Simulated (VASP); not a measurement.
## Gap, carriers and strain in NiO2

Wanted: where the band edges of NiO2 lie, how heavy the carriers are and how strain moves the gap. The start is a computed cell from the Materials Project.

Program: VASP 6.6.1. Level of theory: LDA, no spin polarisation; plane waves and PAW (Ni, O), in the first sound run; inputs show where later runs differ. Results are calculated unless marked as measured.

### Step 1. Set-up

The structure is trigonal, space group R-3m (No. 166). The conventional cell has a = 2.804 Å, b = 2.804 Å, c = 20.923 Å, α = 90.00°, β = 90.00°, γ = 120.00°. Nearest to Ni lie 6 O at 1.88 Å. O has 3 Ni at 1.88 Å nearest. Farther neighbours and most contacts between anions are not listed.

Coordinates:

```xyz
3
Lattice="1.4021 0.8095 6.9743 -1.4021 0.8095 6.9743 0.0000 -1.6190 6.9743" Properties=species:S:1:pos:R:3 pbc="T T T"
Ni    0.0000    0.0000    0.0000
O     0.0000    0.0000   12.9975
O     0.0000    0.0000    7.9254
```

### Step 2. Relaxation of the atoms

The cell is kept as given; the atoms are relaxed first, so that no residual force shifts the band edges.

INCAR reads:

```
SYSTEM = NiO2
PREC = Accurate
ENCUT = 520
EDIFF = 1E-06
NELM = 100
ISMEAR = 0
SIGMA = 0.02
LREAL = .FALSE.
ALGO = Normal
GGA = CA
NBANDS = 17
LASPH = .TRUE.
LORBIT = 11
LWAVE = .FALSE.
LCHARG = .FALSE.
KPAR = 4
IBRION = 2
NSW = 40
ISIF = 2
EDIFFG = -0.005
```

POSCAR reads:

```
NiO2
1.0
    1.4021288560      0.8095194720      6.9742950000
   -1.4021288560      0.8095194720      6.9742950000
    0.0000000000     -1.6190389440      6.9742950000
Ni O
1 2
Direct
    0.0000000000      0.0000000000      0.0000000000
    0.6212110000      0.6212110000      0.6212110000
    0.3787890000      0.3787890000      0.3787890000
```

KPOINTS reads:

```
Automatic mesh
0
Gamma
12 12 12
0 0 0
```

The projector-augmented-wave data sets are Ni and O (LDA family, release 64).

Launch:

```
> mpirun -np 4 vasp_std
```

Log:

```text
[banner, memory and clock lines left out]
running    4 mpi-ranks, on    1 nodes
 distrk:  each k-point on    1 cores,    4 groups
 distr:  one band on    1 cores,    1 groups

 POSCAR found type information on POSCAR NiO
 POSCAR found :  2 types and       3 ions
 LDA part: xc-table for (Slater(with rela. corr.)+CA(PZ))
 , standard interpolation
 POSCAR, INCAR and KPOINTS ok, starting setup
 FFT: planning ... GRIDC
 FFT: planning ... GRID_SOFT
 FFT: planning ... GRID
 WAVECAR not read
 entering main loop
       N       E                     dE             d eps       ncg     rms          rms(c)
DAV:   1     0.172262761909E+03    0.17226E+03   -0.11143E+04  6434   0.138E+03
DAV:   2    -0.100524535155E+02   -0.18232E+03   -0.16987E+03  7425   0.314E+02
DAV:   3    -0.275846801951E+02   -0.17532E+02   -0.17357E+02  7494   0.115E+02
DAV:   4    -0.278702474687E+02   -0.28557E+00   -0.28530E+00  8020   0.159E+01
DAV:   5    -0.278759868702E+02   -0.57394E-02   -0.57383E-02  8105   0.205E+00    0.274E+01
DAV:   6    -0.346591813514E+02   -0.67832E+01   -0.64406E+01  8075   0.185E+02    0.474E+01
DAV:   7    -0.206351160337E+02    0.14024E+02   -0.19699E+01  7457   0.107E+02    0.911E+00
DAV:   8    -0.201032790936E+02    0.53184E+00   -0.45439E+00  9546   0.508E+01    0.460E+00
DAV:   9    -0.201868955075E+02   -0.83616E-01   -0.13122E+00  9401   0.323E+01    0.364E+00
DAV:  10    -0.200439911183E+02    0.14290E+00   -0.22652E-01  7696   0.134E+01    0.100E+00
DAV:  11    -0.200299261827E+02    0.14065E-01   -0.33531E-02  8921   0.349E+00    0.420E-01
DAV:  12    -0.200274925657E+02    0.24336E-02   -0.62170E-03  9318   0.203E+00    0.498E-02
DAV:  13    -0.200276330242E+02   -0.14046E-03   -0.10812E-03  7786   0.463E-01    0.866E-02
DAV:  14    -0.200275625412E+02    0.70483E-04   -0.17664E-04  8576   0.314E-01    0.272E-02
DAV:  15    -0.200275538021E+02    0.87391E-05   -0.26219E-05  9383   0.138E-01    0.437E-03
DAV:  16    -0.200275547223E+02   -0.92023E-06   -0.94814E-06  7015   0.370E-02
   1 F= -.20027555E+02 E0= -.20027555E+02  d E =-.200276E+02
 curvature:   0.00 expect dE= 0.000E+00 dE for cont linesearch  0.000E+00
 trial: gam= 0.00000 g(F)=  0.787E-01 g(S)=  0.000E+00 ort = 0.000E+00 (trialstep = 0.100E+01)
 search vector abs. value=  0.787E-01
 bond charge predicted
       N       E                     dE             d eps       ncg     rms          rms(c)
DAV:   1    -0.200384509103E+02   -0.10897E-01   -0.20236E+01  6426   0.373E+01    0.154E+00
DAV:   2    -0.200784652975E+02   -0.40014E-01   -0.44663E-01  8703   0.758E+00    0.110E+00
DAV:   3    -0.200769113540E+02    0.15539E-02   -0.51973E-02  8030   0.706E+00    0.825E-01
DAV:   4    -0.200720061526E+02    0.49052E-02   -0.11376E-02  8192   0.353E+00    0.281E-01
DAV:   5    -0.200718597797E+02    0.14637E-03   -0.26665E-03  9919   0.723E-01    0.640E-02
DAV:   6    -0.200718489991E+02    0.10781E-04   -0.31867E-04  7528   0.216E-01    0.193E-02
DAV:   7    -0.200718451673E+02    0.38318E-05   -0.19993E-05  7166   0.750E-02    0.851E-03
DAV:   8    -0.200718467064E+02   -0.15392E-05   -0.46060E-06  7003   0.238E-02    0.182E-03
DAV:   9    -0.200718470255E+02   -0.31909E-06   -0.11371E-06  5862   0.992E-03
   2 F= -.20071847E+02 E0= -.20071847E+02  d E =-.442923E-01
 trial-energy change:   -0.044292  1 .order   -0.043840   -0.078674   -0.009005
 step:   1.1238(harm=  1.1292)  dis= 0.04896  next Energy=   -20.072405 (dE=-0.449E-01)
 bond charge predicted
       N       E                     dE             d eps       ncg     rms          rms(c)
DAV:   1    -0.200719279096E+02   -0.81203E-04   -0.31080E-01  6426   0.462E+00    0.188E-01
DAV:   2    -0.200725210132E+02   -0.59310E-03   -0.67612E-03  8766   0.995E-01    0.149E-01
DAV:   3    -0.200724586031E+02    0.62410E-04   -0.73284E-04  8181   0.854E-01    0.100E-01
DAV:   4    -0.200723999572E+02    0.58646E-04   -0.15024E-04  7997   0.397E-01    0.380E-02
DAV:   5    -0.200723977163E+02    0.22408E-05   -0.38067E-05 10074   0.938E-02    0.702E-03
DAV:   6    -0.200723975706E+02    0.14578E-06   -0.39977E-06  7409   0.249E-02
   3 F= -.20072398E+02 E0= -.20072398E+02  d E =-.448428E-01
 curvature:  -0.56 expect dE=-0.240E-07 dE for cont linesearch -0.240E-07
 trial: gam= 0.00000 g(F)=  0.425E-07 g(S)=  0.000E+00 ort =-0.578E-04 (trialstep = 0.102E+01)
 search vector abs. value=  0.426E-07
 reached required accuracy - stopping structural energy minimisation
```

The job ended after 4.2 min (4 MPI ranks of AMD EPYC 9R45, shared host; peak memory 1.5 GiB).

The logs omit lines about the potential files and the build; timing stands in the text.

From OUTCAR (step 2):

```text
ion  position               nearest neighbor table
   1  0.000  0.000  0.000-   2 1.88   3 1.88   2 1.88   2 1.88   3 1.88   3 1.88
   2  0.621  0.621  0.621-   1 1.88   1 1.88   1 1.88
   3  0.379  0.379  0.379-   1 1.88   1 1.88   1 1.88

  LATTYP: Found a trigonal (rhomboedric) cell.
 ALAT       =     7.1597540357
 COS(alpha) =     0.9232974780

 Subroutine GETGRP returns: Found 12 space group operations
 (whereof 12 operations were pure point group operations)

The static configuration has the point symmetry D_3d.

 Found    189 irreducible k-points:

   k-points           NKPTS =    189   k-points in BZ     NKDIM =    189   number of bands    NBANDS=     17

   dimension x,y,z NGX =    54 NGY =   54 NGZ =   54
   dimension x,y,z NGXF=   108 NGYF=  108 NGZF=  108

   ENCUT  =  520.0 eV  38.22 Ry    6.18 a.u.  13.31 13.31 13.31*2*pi/ulx,y,z

   NELECT =      22.0000    total number of electrons

 k-points in reciprocal lattice and weights: Automatic mesh
   0.00000000  0.00000000  0.00000000       0.001
   0.08333333  0.00000000  0.00000000       0.003
   0.16666667  0.00000000  0.00000000       0.003
   0.25000000  0.00000000  0.00000000       0.003
   0.33333333  0.00000000  0.00000000       0.003
   0.41666667 -0.00000000  0.00000000       0.003
   0.50000000  0.00000000  0.00000000       0.002
   0.08333333  0.08333333 -0.00000000       0.003
   0.16666667  0.08333333  0.00000000       0.007
[...]
-0.41666667  0.50000000  0.41666667       0.003
   0.50000000  0.50000000  0.50000000       0.001

 average (electrostatic) potential at core
       1 -93.2488       2 -77.2403       3 -77.2403

 E-fermi :  -1.0731

 k-point     1 :       0.0000    0.0000    0.0000
  band No.  band energies     occupation
    ...
      7      -3.3468      2.00000
      8      -2.5889      2.00000
      9      -2.3350      2.00000
     10      -2.3350      2.00000
     11      -1.2880      2.00000
     12       1.1266      0.00000
     13       1.1266      0.00000
     14       5.6972      0.00000
     15       8.9136      0.00000
     16       9.4908      0.00000
    ...

 k-point     2 :       0.0833    0.0000    0.0000
  band No.  band energies     occupation
    ...
      7      -3.5569      2.00000
      8      -2.4854      2.00000
      9      -2.3628      2.00000
     10      -2.1849      2.00000
     11      -1.2509      2.00000
     12       0.8890      0.00000
     13       1.0683      0.00000
     14       5.9296      0.00000
     15       9.1099      0.00000
     16       9.7481      0.00000
    ...

 k-point     3 :       0.1667    0.0000    0.0000
  band No.  band energies     occupation
    ...
      7      -3.9335      2.00000
      8      -2.5962      2.00000
      9      -2.0092      2.00000
     10      -2.0065      2.00000
     11      -1.2924      2.00000
     12       0.3347      0.00000
     13       0.9500      0.00000
     14       6.5507      0.00000
     15       9.5996      0.00000
     16      10.4392      0.00000
    ...

  Total       -1.2270171     -1.2270171     -0.0408469      0.0000000      0.0000000      0.0000000
  in kB      -41.3899017    -41.3899016     -1.3778529      0.0000000      0.0000000      0.0000000
  external PRESSURE =     -28.0525520 kB  Pullay stress =       0.0000000 kB

  energy-cutoff  :      520.00
  volume of cell :       47.50
      direct lattice vectors                 reciprocal lattice vectors
     1.402128856  0.809519472  6.974295000     0.356600606  0.205883456  0.047794556
    -1.402128856  0.809519472  6.974295000    -0.356600606  0.205883456  0.047794556
     0.000000000 -1.619038944  6.974295000     0.000000000 -0.411766912  0.047794556

 POSITION                                       TOTAL-FORCE (eV/Angst)
 -----------------------------------------------------------------------------------
      0.00000     -0.00000      0.00000         0.000000     -0.000000     -0.000000
      0.00000      0.00000     13.04648         0.000000      0.000000     -0.000664
      0.00000      0.00000      7.87640         0.000000     -0.000000      0.000664
 -----------------------------------------------------------------------------------
    total drift:                                0.000000      0.000000      0.000000

  FREE ENERGIE OF THE ION-ELECTRON SYSTEM (eV)
  ---------------------------------------------------
  free  energy   TOTEN  =       -20.0723975706 eV

  energy  without entropy=      -20.0723975706  energy(sigma->0) =      -20.07239757

 reached required accuracy - stopping structural energy minimisation

 total charge
# of ion       s       p       d       tot
------------------------------------------
    1        0.528   0.856   8.254   9.638
    2        1.581   3.322   0.000   4.903
    3        1.581   3.322   0.000   4.903
--------------------------------------------------
tot          3.690   7.500   8.254  19.443

[... 3 further parts left out ...]
```

CONTCAR:

```
NiO2
   1.00000000000000
     1.4021288560000000    0.8095194720000000    6.9742949999999997
    -1.4021288560000000    0.8095194720000000    6.9742949999999997
     0.0000000000000000   -1.6190389439999999    6.9742949999999997
  Ni              O
     1     2
Direct
     0.0000000000000000    0.0000000000000000    0.0000000000000000
     0.6235508794675511    0.6235508794675511    0.6235508794675511
     0.3764491205324489    0.3764491205324489    0.3764491205324489
```

This run has no spin polarisation, although Ni can carry a moment. The gap is read on the k-mesh alone, so it is an upper bound where the band edges lie off the mesh. The run keeps the 12 symmetry operations of its start, so it cannot find a distortion of lower symmetry.

Step by step:

```
step  energy less that of the first step (eV)  largest force (eV/Å)
   1                                   0.0000                0.9030
   2                                  -0.0443                0.1034
   3                                  -0.0448                0.0007
```

The atoms that moved most (Å):

```
atom     dx     dy      dz  length
  O2  0.000  0.000   0.049   0.049
  O3  0.000  0.000  -0.049   0.049
```

Final coordinates:

```xyz
3
Lattice="1.4021 0.8095 6.9743 -1.4021 0.8095 6.9743 0.0000 -1.6190 6.9743" Properties=species:S:1:pos:R:3 pbc="T T T"
Ni    0.0000    0.0000    0.0000
O     0.0000    0.0000   13.0465
O     0.0000    0.0000    7.8764
```

Numbers from this step:

```
electronic steps               : 31
electrons                      : 22
bands                          : 17
irreducible k points           : 189
symmetry operations            : 12
free energy (TOTEN)            : -20.07 eV
Fermi energy                   : -1.073 eV
pressure                       : -2.805 GPa
metallic                       : no
valence top at k               : 0.5, 0.5, 0.4167
conduction bottom at k         : 0.4167, 0.4167, 0.1667
least direct gap at k          : 0.4167, 0.4167, 0.1667
gap on the k-mesh              : 1.152 eV
least direct gap on the k-mesh : 1.446 eV
```

The relaxation ends 15 meV an atom lower, with a largest force of 6.6e-4 eV/Å.

[end of part 1 of 8]

[Lines on the potential files, build, host, timing and source positions are cut from VASP's logs without a mark.]

[Logs are printed without paths, hosts, clocks, repeated set-up lines and the standing remarks that a program may print on its own settings, such as how far it seeks lower states.]

[Hosts, paths, dates, database ids (printed as entryN), source tags and the programs' standing remarks are cut or masked in the printed files.]

[In band tables of VASP the shares of atoms and orbitals are scaled to a sum of 1 inside the atoms' spheres.]
